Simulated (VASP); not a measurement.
## Au (Gold): energy above the fitted minimum against volume, fitted and tested on a withheld row

The database entry behind the starting cell differs from later determinations by our own check (0.1 to 0.3 % short, probably kX units), so it need not match the best structure at ambient conditions.

System: Au (Gold), 1 Au in the cell, space group Fm-3m. From the study “Au (Gold): structure and properties in VASP”.

Method: Birch-Murnaghan fit, PBE with D3(BJ); plane waves and PAW (VASP 6.6.1). The k-sampling is coarse for a metal, so the Fermi level, pressures and the shape of the cell carry errors. All values are for a static lattice at zero temperature.

Computed values, one withheld:

```csv
volume (Å³/atom),energy above the fitted minimum (eV/atom)
16.196,0.03789
16.541,0.01639
16.886,?
17.23,0.00004
17.575,0.00297
17.919,0.01212
18.264,0.02678
```

**Question.** What energy above the fitted minimum should the row at volume = 16.886 Å³/atom hold? Fit a suitable law to the other rows.

**Law.** Energy against volume follows the Birch–Murnaghan form, which is a polynomial in the Eulerian strain: third order, a cubic in t = (V/17.23)^(−2/3) − 1. In symbols, E = c0 + c1 t + c2 t² + c3 t³, with energy above the fitted minimum in eV/atom.

**Fit.** Least squares on 6 rows gives c0 = 2.1661e-5, c1 = 0.0335697, c2 = 19.8919 and c3 = 15.4721.

```csv
volume (Å³/atom),t,computed,fit,computed − fit
16.196,0.042121,0.03789,0.037884,0.000006
16.541,0.02758,0.01639,0.016403,-0.000013
17.23,0,0.00004,0.000022,0.000018
17.575,-0.01313,0.00297,0.002975,-0.000005
17.919,-0.025801,0.01212,0.012132,-0.000012
18.264,-0.038108,0.02678,0.026774,0.000006
```

The slope vanishes at t = -8.45e-4, so the minimum lies at V = 17.23 × (1 + t)^(−3/2) = 17.25 Å³/atom. There B = V d²E/dV² = (4/9)(1 + t)² (d²E/dt²) / V = 164 GPa.

**Prediction.** At volume = 16.886 Å³/atom, t = 0.013536, so the law predicts 0.004159 eV/atom. The computed value is 0.00415 eV/atom, 0.000009 below the prediction. The row lies between fitted rows, so this is an interpolation. The miss is smaller than the rms residual of the fit, 0.000011.

Wall times in the study that this comes from, which may hold more runs than are used here (VASP, PBE+D3(BJ), Au, 1 atom, cutoff 400 eV), all on 2 MPI ranks of AMD EPYC 7R43 (Zen 3), shared host:

| run | k-mesh | runs | wall time |
| --- | --- | --- | --- |
| cell relaxation | 11×11×11 | 2 | 9 to 12 s each |
| SCF | 11×11×11 | 6 | 5.6 to 11 s each |
| SCF and bands | 11×11×11 | 1 | 25 s |
| SCF and DOS | 16×16×16 | 1 | 24 s |
| finite displacements | 16×16×16 | 1 | 29 s |

[Lines on the potential files, build, host, timing and source positions are cut from VASP's logs without a mark.]

[Logs are printed without paths, hosts, clocks, repeated set-up lines and the standing remarks that a program may print on its own settings, such as how far it seeks lower states.]

[Hosts, paths, dates, database ids (printed as entryN), source tags and the programs' standing remarks are cut or masked in the printed files.]

[A measured line is paired with the nearest computed mode of its activity, which favours agreement.]

[In band tables of VASP the shares of atoms and orbitals are scaled to a sum of 1 inside the atoms' spheres.]
